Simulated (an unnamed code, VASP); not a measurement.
## SnGe7 (Ge0.86Sn0.14, diamond): VASP beside the unnamed code

Aim: how closely do two programs agree when they are given the same cell, functional and k mesh? The cell is invented: As first built, before any earlier steps moved the atoms or strained the cell (in the runner's words): 1x2x2 conventional cells of the Ge type (32 atoms: 28 Ge, 4 Sn); Ge/Sn share their sites, the best of 600 random draws by like-pair counts in two shells; start lattice by linear mixing of the end members' cells; atoms moved at random by 0.02 A. It may not be a known or stable phase. Of the first pair: The structure shown is the start of the unnamed-code relaxation below; VASP solves that cell, so the two are compared at the walk's first step.

Main program and level: unnamed code; plane waves, with VASP 6.6.1 beside it; PBEsol.

### Step 1. The structure

The cell holds 32 atoms: 28 Ge and 4 Sn. Its edges and angles: a = 5.771 Å, b = 11.542 Å, c = 11.542 Å, α = 90.0°, β = 90.0°, γ = 90.0°. It derives from Ge (Ge type, space group 227), repeated 1×2×2. As first built, before any earlier steps moved the atoms or strained the cell (in the runner's words): 1x2x2 conventional cells of the Ge type (32 atoms: 28 Ge, 4 Sn); Ge/Sn share their sites, the best of 600 random draws by like-pair counts in two shells; start lattice by linear mixing of the end members' cells; atoms moved at random by 0.02 A.

### Step 2. The unnamed code: relaxation, PBEsol

The unnamed code runs on its default PAW (the set named soft_2) files.

The two programs are compared at the cell with which this relaxation starts, whose forces are those of its first step.

input.yaml reads:

```yaml
crystal:
  lattice:
    - [5.77106, 0.0, 0.0]
    - [0.0, 11.54212, 0.0]
    - [0.0, 0.0, 11.54212]
  atoms:
    - { symbol: Ge, position: [0.0039, 0.99997, 0.24785] }
    - { symbol: Ge, position: [0.25053, 0.37376, 0.12555] }
    - { symbol: Ge, position: [0.00033, 0.24782, 0.00134] }
    - { symbol: Ge, position: [0.25215, 0.12664, 0.37518] }
    - { symbol: Ge, position: [0.49838, 0.002, 0.0001] }
    - { symbol: Ge, position: [0.75271, 0.37491, 0.37315] }
    - { symbol: Ge, position: [0.4986, 0.24775, 0.24841] }
    - { symbol: Ge, position: [0.74851, 0.12393, 0.12891] }
    - { symbol: Ge, position: [0.99679, 0.9993, 0.7507] }
    - { symbol: Ge, position: [0.25708, 0.37511, 0.626] }
    - { symbol: Ge, position: [0.99921, 0.24842, 0.4989] }
    - { symbol: Ge, position: [0.50314, 0.24981, 0.75005] }
    - { symbol: Ge, position: [0.7499, 0.12718, 0.62774] }
    - { symbol: Ge, position: [0.00016, 0.49914, 0.24934] }
    - { symbol: Ge, position: [0.24495, 0.8745, 0.12602] }
    - { symbol: Ge, position: [0.00194, 0.749, 0.99997] }
    - { symbol: Ge, position: [0.24861, 0.62507, 0.37673] }
    - { symbol: Ge, position: [0.50091, 0.49873, 0.99931] }
    - { symbol: Ge, position: [0.74763, 0.8752, 0.37443] }
    - { symbol: Ge, position: [0.49541, 0.74897, 0.2512] }
    - { symbol: Ge, position: [0.74612, 0.62324, 0.12549] }
    - { symbol: Ge, position: [0.007, 0.50053, 0.74855] }
    - { symbol: Ge, position: [0.99889, 0.75082, 0.50256] }
    - { symbol: Ge, position: [0.25521, 0.62323, 0.87414] }
    - { symbol: Ge, position: [0.49918, 0.5, 0.50107] }
    - { symbol: Ge, position: [0.75118, 0.87481, 0.87758] }
    - { symbol: Ge, position: [0.50029, 0.7475, 0.75002] }
    - { symbol: Ge, position: [0.74839, 0.62468, 0.62819] }
    - { symbol: Sn, position: [0.25172, 0.12276, 0.87525] }
    - { symbol: Sn, position: [0.5016, 0.99926, 0.50149] }
    - { symbol: Sn, position: [0.74835, 0.37619, 0.87401] }
    - { symbol: Sn, position: [0.24723, 0.87647, 0.62245] }
kpoints:
  mp_grid: { grid: [3, 2, 2], shift: [0.0, 0.5, 0.5] }
hamiltonian:
  xc: pbesol
scf:
  occupations: { method: fermi_dirac, width: 0.01 }
output:
  forces: true
  stress: true
relax:
  f_tol: 0.02
  max_steps: 45
  cell: { stress_tol: 0.1 }
```

The run is started by

```bash
dft run input.yaml --threads 8 --pin off --max-ram 15360MiB --backend cpu --events-out ev --progress --plain --runs-dir out
```

Numbers of over 12 decimals in the logs are rounded to 6 here.

The log of the run:

```text
The last accepted step is kept in <dir> (removed where the run ends without a failure and the disk answers)
Engine: dft, aarch64-unknown-linux-gnu
Pseudopotentials: kind: paw
Pseudopotential: Ge, paw, valence charge 14, recommended cutoff 420 eV (normal), Ge.paw
Pseudopotential: Sn, paw, valence charge 14, recommended cutoff 420 eV (normal), Sn.paw
Functional definition: PBEsol
  exchange = pbesol_x
  correlation = pbesol_c
Crystal: 32 atoms, lattice volume = 768.824 Å³
Basis set: ecut = 420 eV, 14995 PW (Γ), exchange–correlation on 80×160×160 points (8 copies of the dense FFT grid, shifted against one another)
Bands: 269, of which v1, the nominal top of the filled ones, is band 224 counted from 1 (223 counted from 0)
Symmetry: 1 space group operations
Space group: P1 (ITA 1), of the structure as read, at distance tolerance 9.2e-5 Å
k-points: 6 of 12 (time reversal used)
Non-local potential: Ge, projectors of the file, l = 0: 2, l = 1: 2, l = 2: 3, l = 3: 1
Non-local potential: Sn, projectors of the file, l = 0: 2, l = 1: 2, l = 2: 2, l = 3: 2
PAW form: soft (Blöchl's): semilocal exchange-correlation on the pseudo side does not see the compensation charge
PAW frozen core: Ge, regenerated for the run's functional, and the local potential with it (the file was generated under x = pbe(κ = 0.804, μ = 0.219515), c = pbe(β = 0.066725))
PAW frozen core: Sn, regenerated for the run's functional, and the local potential with it (the file was generated under x = pbe(κ = 0.804, μ = 0.219515), c = pbe(β = 0.066725))
PAW one-centre angular grid: Ge, 590 points (default); XC on 64 Gauss nodes
PAW one-centre angular grid: Sn, 590 points (default); XC on 64 Gauss nodes
Initial density: superposition of atomic densities (neutral atoms: chi_scale 0, normalization atom), corrected by the library's trained network
Initial wavefunctions: pseudopotential atomic-orbital guess
Functional: x = pbesol(κ = 0.804, μ = 0.123457), c = pbesol(β = 0.046)
SCF iter   1: F=—  HF=-142894.602324 eV  |F-HF|=—  |Δ(HF+E_count)|=         —  Δρ=2.67e-3  dr2=6.73e-2  ethr=1.77e-3  ⟨swp⟩=6.0  Hψ=5979  notcnv=0  defer=4
preconditioner: auto → Resta (q_TF=auto, 2.493 Å⁻¹)  ε∞=2.7  [insulator: Δε(μ)=0.273 eV  Ē_g=21.900 eV  σ=0.010 eV  W_gap=1.00  n_scr=192 (ndim 8)  ℏωp=28.3 eV  f_vac=0.078  D(μ)=0.00/eV (n_scr^D=0)  ε∞_Penn≈2.7]
SCF iter   2: F=—  HF=-142894.570616 eV  |F-HF|=—  |Δ(HF+E_count)|=   3.17e-2  Δρ=1.44e-3  dr2=1.92e-2  ethr=1.50e-5  ⟨swp⟩=3.0  Hψ=3065  notcnv=0  defer=215
SCF iter   3: F=—  HF=-142894.571348 eV  |F-HF|=—  |Δ(HF+E_count)|=   7.32e-4  Δρ=4.14e-4  dr2=3.68e-3  ethr=4.28e-6  ⟨swp⟩=2.0  Hψ=2786  notcnv=0  defer=215
SCF iter   4: F=—  HF=-142894.570865 eV  |F-HF|=—  |Δ(HF+E_count)|=   4.83e-4  Δρ=1.60e-4  dr2=7.12e-4  ethr=8.22e-7  ⟨swp⟩=2.0  Hψ=2798  notcnv=0  defer=215
SCF iter   5: F=—  HF=-142894.571026 eV  |F-HF|=—  |Δ(HF+E_count)|=   1.61e-4  Δρ=6.96e-5  dr2=2.03e-4  ethr=1.59e-7  ⟨swp⟩=2.0  Hψ=1677  notcnv=0  defer=215
SCF iter   6: F=—  HF=-142894.571044 eV  |F-HF|=—  |Δ(HF+E_count)|=   1.86e-5  Δρ=3.77e-5  dr2=1.32e-5  ethr=4.53e-8  ⟨swp⟩=3.0  Hψ=2743  notcnv=0  defer=215
SCF iter   7: F=—  HF=-142894.571371 eV  |F-HF|=—  |Δ(HF+E_count)|=   3.27e-4  Δρ=1.52e-5  dr2=1.59e-6  ethr=2.94e-9  ⟨swp⟩=2.0  Hψ=2725  notcnv=0  defer=215
SCF iter   8: F=-142894.571371 eV  HF=-142894.571371 eV  |F-HF|=7.25e-8  |Δ(HF+E_count)|=   8.68e-8  Δρ=3.26e-6  dr2=9.66e-8  ethr=2.23e-11  ⟨swp⟩=3.0  Hψ=5998  notcnv=0
SCF 1 converged in 8 iterations: F = -142894.571371 eV  dr2 = 9.66e-8
  greatest PAW one-centre occupation: 0.998 electrons in one spin orbital (limit 2), on the Ge atom at site 22 (counted from 0), in its partial waves of l = 2
relax step   1: F+E_penalty+E_count = -142894.57137144 eV  Δ(F+E_penalty+E_count) = +0.000e0 eV  max|allowed force component| = 1.806e0 eV/Å  Δτ_max = 0.0000 Å  P = +1.279 GPa  Ω = 768.824 Å³  (8 SCF iters, dr2 threshold 1.00e-7 eV, accepted)
[...]
relax step   3: F+E_penalty+E_count = -142896.02934584 eV  Δ(F+E_penalty+E_count) = -5.213e-2 eV  max|allowed force component| = 3.113e-2 eV/Å  Δτ_max = 0.0500 Å  P = +0.039 GPa  Ω = 773.867 Å³  energy of the carried Pulay correction = -8.434e-4 eV  (6 SCF iters, dr2 threshold 3.20e-6 eV, accepted)
[...]
relax step   4: F+E_penalty+E_count = -142896.03081779 eV  Δ(F+E_penalty+E_count) = -1.472e-3 eV  max|allowed force component| = 7.309e-3 eV/Å  Δτ_max = 0.0094 Å  P = -0.004 GPa  Ω = 774.335 Å³  energy of the carried Pulay correction = -9.213e-4 eV  (6 SCF iters, dr2 threshold 8.57e-8 eV, accepted)
[...]
relax step   5: F+E_penalty+E_count = -142896.03168666 eV  Δ(F+E_penalty+E_count) = -8.689e-4 eV  max|allowed force component| = 7.306e-3 eV/Å  Δτ_max = 0.0000 Å  P = -0.005 GPa  Ω = 774.335 Å³  stress off target by 6.79e-2 GPa  SCF on the basis re-selected at this cell (its energy is not comparable with the rows above)  (6 SCF iters)
basis re-selected at this cell: Δ(F+E_penalty+E_count) = -8.689e-4 eV, ΔP = -0.001 GPa vs the last step (what re-selecting the basis moved, of the pressure what is left beyond the Pulay correction that the steps carried, after the strain that the cell walked since its last selection, with what the two solves' SCF thresholds leave and, on support functions, any second-order correction that the steps lacked; it is no m [...]
SCF converged after 6 iterations
Free energy (F): -142896.031687 eV
Harris-Foulkes:  -142896.031687 eV  (|F-HF|=1.31e-9)
Internal energy: -142896.031685 eV  (E = F + TS)
E sigma→0 (E₀):  -142896.031686 eV
Entropy (-TS):   -0.000002 eV (-0.000 meV/atom)
Fermi energy:    8.321804 eV
--- Per-component energies (eV) ---
  E_band       = -4776.088158
  E_kinetic    = 3871.436992
  E_local      = -74542.850338  (includes V_loc(G=0)·N_el)
  E_nonlocal   = 11639.152042
  E_hartree    = 33324.842430
  E_xc         = -3611.828226
  E_vxc        = -2195.335150  (∫ρ·V_xc dr)
  E_paw        = -71680.402820  (= ΣΔE_a)
  E_vpaw       = -10198.189022  (= ΣTr[D̂ρ^β])
  E_aug_tail   = 0.008823  (compensation charges beyond the density's cutoff)
  E_ewald      = -41923.232162
  E_core_change = 26.841573  (= ΣΔE_core)
  E_smearing   = -0.000002  (= −TS)
  E_closure    = 0.000000  (closes the sum)
  Σ components = -142896.031687   (vs F -142896.031687, Δ=0.00e0)
--- Forces (eV/Å), atoms counted from 1 ---
  atom   1  Ge    -0.00310278     0.00217026     0.00220048
  atom   2  Ge    -0.00383147    -0.00082871     0.00324308
  atom   3  Ge     0.00363838     0.00006026    -0.00121493
  atom   4  Ge    -0.00131248    -0.00350269    -0.00137370
  atom   5  Ge    -0.00107804     0.00282343    -0.00074123
  atom   6  Ge    -0.00145392    -0.00050585     0.00265740
  atom   7  Ge     0.00090099     0.00089389    -0.00185833
  atom   8  Ge     0.00335106    -0.00227652    -0.00247864
  atom   9  Ge    -0.00156281     0.00331577     0.00052904
  atom  10  Ge    -0.00013122    -0.00007405     0.00652594
  atom  11  Ge     0.00329150    -0.00045402    -0.00169595
  atom  12  Ge     0.00009869    -0.00539864    -0.00299723
  atom  13  Ge     0.00032094    -0.00004699    -0.00145234
  atom  14  Ge     0.00157858    -0.00014449    -0.00012048
  atom  15  Ge     0.00036302    -0.00142949     0.00227362
  atom  16  Ge     0.00075327     0.00037928    -0.00028699
  atom  17  Ge    -0.00016420     0.00288168     0.00059893
  atom  18  Ge     0.00163622    -0.00048857    -0.00115377
  atom  19  Ge    -0.00073262    -0.00154160     0.00144766
  atom  20  Ge     0.00347826     0.00050074    -0.00055008
  atom  21  Ge    -0.00352590     0.00183378    -0.00136925
  atom  22  Ge    -0.00041362     0.00185898    -0.00076514
  atom  23  Ge     0.00104089     0.00049376    -0.00264412
  atom  24  Ge     0.00042932    -0.00011103     0.00281806
  atom  25  Ge    -0.00014822     0.00070752    -0.00730633
  atom  26  Ge    -0.00140815    -0.00004963     0.00171057
  atom  27  Ge     0.00154531     0.00015872    -0.00148640
  atom  28  Ge     0.00043406    -0.00019445    -0.00191869
  atom  29  Sn     0.00059875     0.00012108     0.00065206
  atom  30  Sn    -0.00143658    -0.00010136    -0.00297498
  atom  31  Sn    -0.00354234    -0.00271290     0.00681114
  atom  32  Sn     0.00038507     0.00166047     0.00292122
  max |Σ_I F_I| component: 1.32e-6 eV/Å
--- Stress (GPa, compression-positive) ---
       -0.004082      -0.055153       0.011959
       -0.055153      -0.010838       0.014638
        0.011959       0.014638       0.001068
  P = ⅓ Tr σ = -0.0046 GPa (-0.046 kbar)
--- Relaxed structure (4 steps of the walk, 4 accepted, 1 SCFs on fresh bases) ---
  F+E_penalty+E_count = -142896.03168666 eV   max|allowed force component| = 7.306e-3 eV/Å   (the final SCF, on the basis selected at the relaxed cell)
  cell:  # Å, volume = 774.3345 Å³
    - [5.779685, 0.002107, 0.000642868]
    - [0.004214, 11.569940, 0.00108648]
    - [0.00128574, 0.00108648, 11.579595]
  atoms:
    - { symbol: Ge, position: [0.00414612, 0.998317, 0.247790] }
    - { symbol: Ge, position: [0.248995, 0.377333, 0.130553] }
    - { symbol: Ge, position: [-0.000282783, 0.250140, 0.014623] }
    - { symbol: Ge, position: [0.237051, 0.132434, 0.367578] }
    - { symbol: Ge, position: [0.512567, -0.00789132, 0.00789476] }
    - { symbol: Ge, position: [0.747720, 0.375763, 0.375071] }
    - { symbol: Ge, position: [0.498723, 0.252215, 0.249973] }
    - { symbol: Ge, position: [0.747929, 0.122279, 0.130724] }
    - { symbol: Ge, position: [0.971581, 0.999760, 0.754446] }
    - { symbol: Ge, position: [0.252620, 0.378200, 0.618595] }
    - { symbol: Ge, position: [1.001625, 0.254707, 0.498193] }
    - { symbol: Ge, position: [0.497921, 0.253252, 0.738845] }
    - { symbol: Ge, position: [0.761386, 0.132921, 0.625628] }
    - { symbol: Ge, position: [-0.00234286, 0.499660, 0.251351] }
    - { symbol: Ge, position: [0.252794, 0.872603, 0.126411] }
    - { symbol: Ge, position: [0.00299324, 0.749355, 1.001159] }
    - { symbol: Ge, position: [0.251717, 0.621801, 0.373290] }
    - { symbol: Ge, position: [0.485496, 0.505118, 1.007586] }
    - { symbol: Ge, position: [0.762491, 0.867518, 0.365344] }
    - { symbol: Ge, position: [0.498810, 0.747503, 0.248992] }
    - { symbol: Ge, position: [0.749223, 0.625178, 0.126048] }
    - { symbol: Ge, position: [0.017482, 0.505888, 0.743921] }
    - { symbol: Ge, position: [0.988947, 0.739885, 0.492292] }
    - { symbol: Ge, position: [0.251629, 0.625302, 0.877988] }
    - { symbol: Ge, position: [0.500995, 0.499907, 0.498108] }
    - { symbol: Ge, position: [0.748832, 0.870890, 0.880451] }
    - { symbol: Ge, position: [0.513652, 0.741486, 0.758733] }
    - { symbol: Ge, position: [0.749664, 0.621846, 0.623241] }
    - { symbol: Sn, position: [0.252968, 0.123160, 0.878146] }
    - { symbol: Sn, position: [0.510212, 1.004328, 0.492153] }
    - { symbol: Sn, position: [0.751194, 0.379029, 0.876158] }
    - { symbol: Sn, position: [0.237263, 0.866816, 0.630397] }
```

The job ended after 2.3 min (8 threads of Arm Neoverse V1, shared host; peak memory 5.4 GiB).

In the SCF lines HF is the Harris–Foulkes energy and dr2 the Hartree energy of the density residual, in eV; the loop may stop once dr2 is under the threshold and the program's other checks hold. Hψ counts applications of the Hamiltonian.

(Part 1 of 2 ends here.)

[Lines on the potential files, build, host, timing and source positions are cut from VASP's logs without a mark.]

[Logs are printed without paths, hosts, clocks, repeated set-up lines and the standing remarks that a program may print on its own settings, such as how far it seeks lower states.]

[Hosts, paths, dates, database ids (printed as entryN), source tags and the programs' standing remarks are cut or masked in the printed files.]

[VASP runs that did not converge can be left out without a line of their own.]
